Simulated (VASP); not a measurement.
# Interstitial C in a supercell of ZrN

Wanted: what interstitial C costs in ZrN and how the lattice relaxes round it. The start is a cell from a database of measured crystal structures.

Method: PBE; plane waves and PAW (Zr_sv, N), in the first sound run; inputs show where later runs differ, in VASP 6.6.1.

The database entry behind the starting cell differs from later determinations by our own check (an axis about 0.5 % long against later determinations), so it need not match the best structure at ambient conditions.

**1. The host crystal**

Symmetry: Fm-3m, No. 225, cubic system. Conventional cell: a = 4.600 Å, b = 4.600 Å, c = 4.600 Å, α = 90.00°, β = 90.00°, γ = 90.00°. Nearest to Zr lie 6 N at 2.30 Å. N has 6 Zr at 2.30 Å nearest. Farther neighbours and most contacts between anions are not listed.

Coordinates:

```cif
data_structure
_symmetry_space_group_name_H-M 'Fm-3m'
_symmetry_Int_Tables_number 225
_cell_length_a 4.6000
_cell_length_b 4.6000
_cell_length_c 4.6000
_cell_angle_alpha 90.000
_cell_angle_beta 90.000
_cell_angle_gamma 90.000
_cell_volume 97.34
loop_
_atom_site_label
_atom_site_type_symbol
_atom_site_symmetry_multiplicity
_atom_site_Wyckoff_symbol
_atom_site_fract_x
_atom_site_fract_y
_atom_site_fract_z
_atom_site_occupancy
Zr1 Zr 4 b 0.50000 0.00000 0.00000 1
N1 N 4 a 0.00000 0.00000 0.00000 1
```

**2. The host at zero pressure**

The later steps need the crystal at this functional's own lattice; a raised cutoff keeps the stress reliable while the cell changes.

File INCAR:

```
SYSTEM = ZrN
PREC = Accurate
ENCUT = 520
EDIFF = 1E-06
NELM = 120
ISMEAR = 0
SIGMA = 0.05
LREAL = .FALSE.
ALGO = Normal
GGA = PE
NBANDS = 14
LORBIT = 11
LWAVE = .FALSE.
LCHARG = .FALSE.
KPAR = 4
IBRION = 2
NSW = 40
ISIF = 3
EDIFFG = -0.02
POTIM = 0.4
```

File POSCAR:

```
ZrN
1.0
    0.0000000000      2.3000000000      2.3000000000
    2.3000000000      0.0000000000      2.3000000000
    2.3000000000      2.3000000000      0.0000000000
Zr N
1 1
Direct
    0.5000000000      0.5000000000      0.5000000000
    0.0000000000      0.0000000000      0.0000000000
```

File KPOINTS:

```
Automatic mesh
0
Gamma
7 7 7
0 0 0
```

The projector-augmented-wave data sets are Zr_sv and N (PBE family, release 64).

Started as:

```
> mpirun -np 4 vasp_std
```

The log of the run:

```text
[banner, memory and clock lines left out]
running    4 mpi-ranks, on    1 nodes
 distrk:  each k-point on    1 cores,    4 groups
 distr:  one band on    1 cores,    1 groups

 POSCAR found type information on POSCAR ZrN
 POSCAR found :  2 types and       2 ions
 LDA part: xc-table for (Slater+PW92), standard interpolation
 POSCAR, INCAR and KPOINTS ok, starting setup
 FFT: planning ... GRIDC
 FFT: planning ... GRID_SOFT
 FFT: planning ... GRID
 WAVECAR not read
 entering main loop
       N       E                     dE             d eps       ncg     rms          rms(c)
DAV:   1     0.111973408573E+03    0.11197E+03   -0.90466E+03   560   0.120E+03
DAV:   2    -0.168355834069E+02   -0.12881E+03   -0.12126E+03   722   0.323E+02
DAV:   3    -0.237130959792E+02   -0.68775E+01   -0.68391E+01   884   0.665E+01
DAV:   4    -0.238189692713E+02   -0.10587E+00   -0.10583E+00   698   0.593E+00
DAV:   5    -0.238200157574E+02   -0.10465E-02   -0.10465E-02   706   0.507E-01    0.213E+01
DAV:   6    -0.205024046100E+02    0.33176E+01   -0.92214E+00   602   0.289E+01    0.791E+00
DAV:   7    -0.203830176572E+02    0.11939E+00   -0.71506E-01   664   0.765E+00    0.667E+00
DAV:   8    -0.203733031947E+02    0.97145E-02   -0.29838E-01   650   0.501E+00    0.381E+00
DAV:   9    -0.203549809409E+02    0.18322E-01   -0.77183E-02   638   0.246E+00    0.961E-01
DAV:  10    -0.203548484817E+02    0.13246E-03   -0.17336E-03   726   0.486E-01    0.385E-01
DAV:  11    -0.203547254362E+02    0.12305E-03   -0.68256E-04   662   0.240E-01    0.784E-02
DAV:  12    -0.203547176743E+02    0.77618E-05   -0.18027E-05   668   0.372E-02    0.486E-03
DAV:  13    -0.203547173683E+02    0.30601E-06   -0.33690E-07   414   0.579E-03
   1 F= -.20354717E+02 E0= -.20354110E+02  d E =-.203547E+02
 curvature:   0.00 expect dE= 0.000E+00 dE for cont linesearch  0.000E+00
 trial: gam= 0.00000 g(F)=  0.366E-66 g(S)=  0.239E-03 ort = 0.000E+00 (trialstep = 0.100E+01)
 search vector abs. value=  0.239E-03
 bond charge predicted
       N       E                     dE             d eps       ncg     rms          rms(c)
DAV:   1    -0.203561190770E+02   -0.14014E-02   -0.47764E-02   608   0.228E+00    0.482E-01
DAV:   2    -0.203548798444E+02    0.12392E-02   -0.27537E-03   656   0.562E-01    0.146E-01
DAV:   3    -0.203546352338E+02    0.24461E-03   -0.14895E-03   834   0.314E-01    0.675E-02
DAV:   4    -0.203546625799E+02   -0.27346E-04   -0.21859E-05   686   0.501E-02    0.357E-02
DAV:   5    -0.203546897323E+02   -0.27152E-04   -0.22411E-05   870   0.246E-02    0.128E-02
DAV:   6    -0.203546966554E+02   -0.69230E-05   -0.56151E-06   864   0.143E-02    0.287E-03
DAV:   7    -0.203546968533E+02   -0.19792E-06   -0.60117E-08   322   0.278E-03
   2 F= -.20354697E+02 E0= -.20354090E+02  d E =0.205150E-04
 trial-energy change:    0.000021  1 .order    0.000022   -0.000239    0.000283
 step:   0.4579(harm=  0.4579)  dis= 0.00000  next Energy=   -20.354772 (dE=-0.548E-04)
 bond charge predicted
       N       E                     dE             d eps       ncg     rms          rms(c)
DAV:   1    -0.203551927392E+02   -0.49608E-03   -0.14032E-02   602   0.123E+00    0.261E-01
DAV:   2    -0.203548347180E+02    0.35802E-03   -0.81001E-04   656   0.305E-01    0.789E-02
DAV:   3    -0.203547643257E+02    0.70392E-04   -0.43498E-04   834   0.169E-01    0.363E-02
DAV:   4    -0.203547693269E+02   -0.50012E-05   -0.62233E-06   680   0.268E-02    0.193E-02
DAV:   5    -0.203547732462E+02   -0.39193E-05   -0.66143E-06   842   0.133E-02    0.700E-03
DAV:   6    -0.203547730220E+02    0.22427E-06   -0.15400E-06   646   0.772E-03
   3 F= -.20354773E+02 E0= -.20354166E+02  d E =-.556536E-04
 curvature:  -0.23 expect dE=-0.799E-08 dE for cont linesearch -0.799E-08
 trial: gam= 0.00000 g(F)=  0.576E-60 g(S)=  0.349E-07 ort =-0.289E-05 (trialstep = 0.892E+00)
 search vector abs. value=  0.350E-07
 reached required accuracy - stopping structural energy minimisation
```

Run time: 7 s. Hardware: 4 MPI ranks of Intel Xeon Platinum 8488C (Sapphire Rapids), shared host; peak memory 0.56 GiB.

Lines that name or quote the potential files are left out of all logs, and their timing lines are given in words.

Parts of OUTCAR (step 2):

```text
ion  position               nearest neighbor table
   1  0.500  0.500  0.500-   2 2.30   2 2.30   2 2.30   2 2.30   2 2.30   2 2.30
   2  0.000  0.000  0.000-   1 2.30   1 2.30   1 2.30   1 2.30   1 2.30   1 2.30

  LATTYP: Found a face centered cubic cell.
 ALAT       =     4.6000000000

 Subroutine GETGRP returns: Found 48 space group operations
 (whereof 48 operations were pure point group operations)

The static configuration has the point symmetry O_h .

 Found     20 irreducible k-points:

   k-points           NKPTS =     20   k-points in BZ     NKDIM =     20   number of bands    NBANDS=     14

   dimension x,y,z NGX =    24 NGY =   24 NGZ =   24
   dimension x,y,z NGXF=    48 NGYF=   48 NGZF=   48

   ENCUT  =  520.0 eV  38.22 Ry    6.18 a.u.   6.05  6.05  6.05*2*pi/ulx,y,z

   NELECT =      17.0000    total number of electrons

 k-points in reciprocal lattice and weights: Automatic mesh
   0.00000000  0.00000000  0.00000000       0.003
   0.14285714  0.00000000  0.00000000       0.023
   0.28571429  0.00000000  0.00000000       0.023
   0.42857143  0.00000000  0.00000000       0.023
   0.14285714  0.14285714  0.00000000       0.017
   0.28571429  0.14285714  0.00000000       0.070
   0.42857143  0.14285714  0.00000000       0.070
  -0.42857143  0.14285714  0.00000000       0.070
  -0.28571429  0.14285714  0.00000000       0.070
[...]
-0.42857143  0.42857143  0.14285714       0.070
  -0.28571429  0.42857143  0.14285714       0.070

 average (electrostatic) potential at core
       1 -72.4678       2 -57.6935

 E-fermi :  12.0345

 k-point     1 :       0.0000    0.0000    0.0000
  band No.  band energies     occupation
    ...
      7       9.2095      2.00000
      8       9.2095      2.00000
      9      11.4726      2.00000
     10      11.4726      2.00000
     11      11.4726      2.00000
     12      13.4346      0.00000
     13      13.4346      0.00000
     14      14.6638      0.00000

 k-point     2 :       0.1429    0.0000    0.0000
  band No.  band energies     occupation
    ...
      7       8.2797      2.00000
      8       8.2797      2.00000
      9      11.8993      1.99987
     10      12.0203      1.31251
     11      12.0203      1.31251
     12      14.7346      0.00000
     13      14.7346      0.00000
     14      15.7342      0.00000

 k-point     3 :       0.2857    0.0000    0.0000
  band No.  band energies     occupation
    ...
      4     -15.4241      2.00000
      5      -3.1082      2.00000
      6       5.7862      2.00000
      7       7.0189      2.00000
      8       7.0189      2.00000
      9      12.7731      0.00000
     10      13.3056      0.00000
     11      13.3056      0.00000
     12      17.1388      0.00000
     13      17.1388      0.00000
    ...

  Total        0.0007762      0.0007762      0.0007762     -0.0000000      0.0000000      0.0000000
  in kB        0.0511950      0.0511950      0.0511950     -0.0000000      0.0000000      0.0000000
  external PRESSURE =       0.0511950 kB  Pullay stress =       0.0000000 kB

  energy-cutoff  :      520.00
  volume of cell :       24.29
      direct lattice vectors                 reciprocal lattice vectors
     0.000000000  2.298693627  2.298693627    -0.217514850  0.217514850  0.217514850
     2.298693627  0.000000000  2.298693627     0.217514850 -0.217514850  0.217514850
     2.298693627  2.298693627  0.000000000     0.217514850  0.217514850 -0.217514850

 POSITION                                       TOTAL-FORCE (eV/Angst)
 -----------------------------------------------------------------------------------
      2.29869      2.29869      2.29869        -0.000000     -0.000000     -0.000000
      0.00000      0.00000      0.00000         0.000000      0.000000      0.000000
 -----------------------------------------------------------------------------------
    total drift:                                0.000000     -0.000000      0.000000

  FREE ENERGIE OF THE ION-ELECTRON SYSTEM (eV)
  ---------------------------------------------------
  free  energy   TOTEN  =       -20.3547730220 eV

  energy  without entropy=      -20.3535585456  energy(sigma->0) =      -20.35416578

 reached required accuracy - stopping structural energy minimisation

 total charge
# of ion       s       p       d       tot
------------------------------------------
    1        2.159   6.028   1.665   9.852
    2        1.242   2.469   0.000   3.711
--------------------------------------------------
tot          3.401   8.497   1.665  13.562

[... 3 further parts left out ...]
```

This run has no spin polarisation. Its electron count is odd, so without a moment it is a metal by construction. The k-mesh is coarse for a metal. The run keeps the 48 symmetry operations of its start, so it cannot find a distortion of lower symmetry.

Little changed from the start: no atom moved by 0.005 Å and no cell edge by 0.1 %.

Numbers from this step:

| Item | Value |
| --- | --- |
| electronic cycles | 26 |
| electrons | 17 |
| free energy (TOTEN) | -20.35 eV |
| energy at zero smearing | -20.35 eV |
| Fermi energy | 12.03 eV |
| metallic | yes |

The run ended after 3 ionic steps, 0.000 eV below its first step, once forces and stress met EDIFFG = -0.02.

(Continued in part 2 of 6.)

[Lines on the potential files, build, host, timing and source positions are cut from VASP's logs without a mark.]

[Logs are printed without paths, hosts, clocks, repeated set-up lines and the standing remarks that a program may print on its own settings, such as how far it seeks lower states.]

[Hosts, paths, dates, database ids (printed as entryN), source tags and the programs' standing remarks are cut or masked in the printed files.]

[Runs that stopped without an error message from VASP are left out.]

[In band tables of VASP the shares of atoms and orbitals are scaled to a sum of 1 inside the atoms' spheres.]
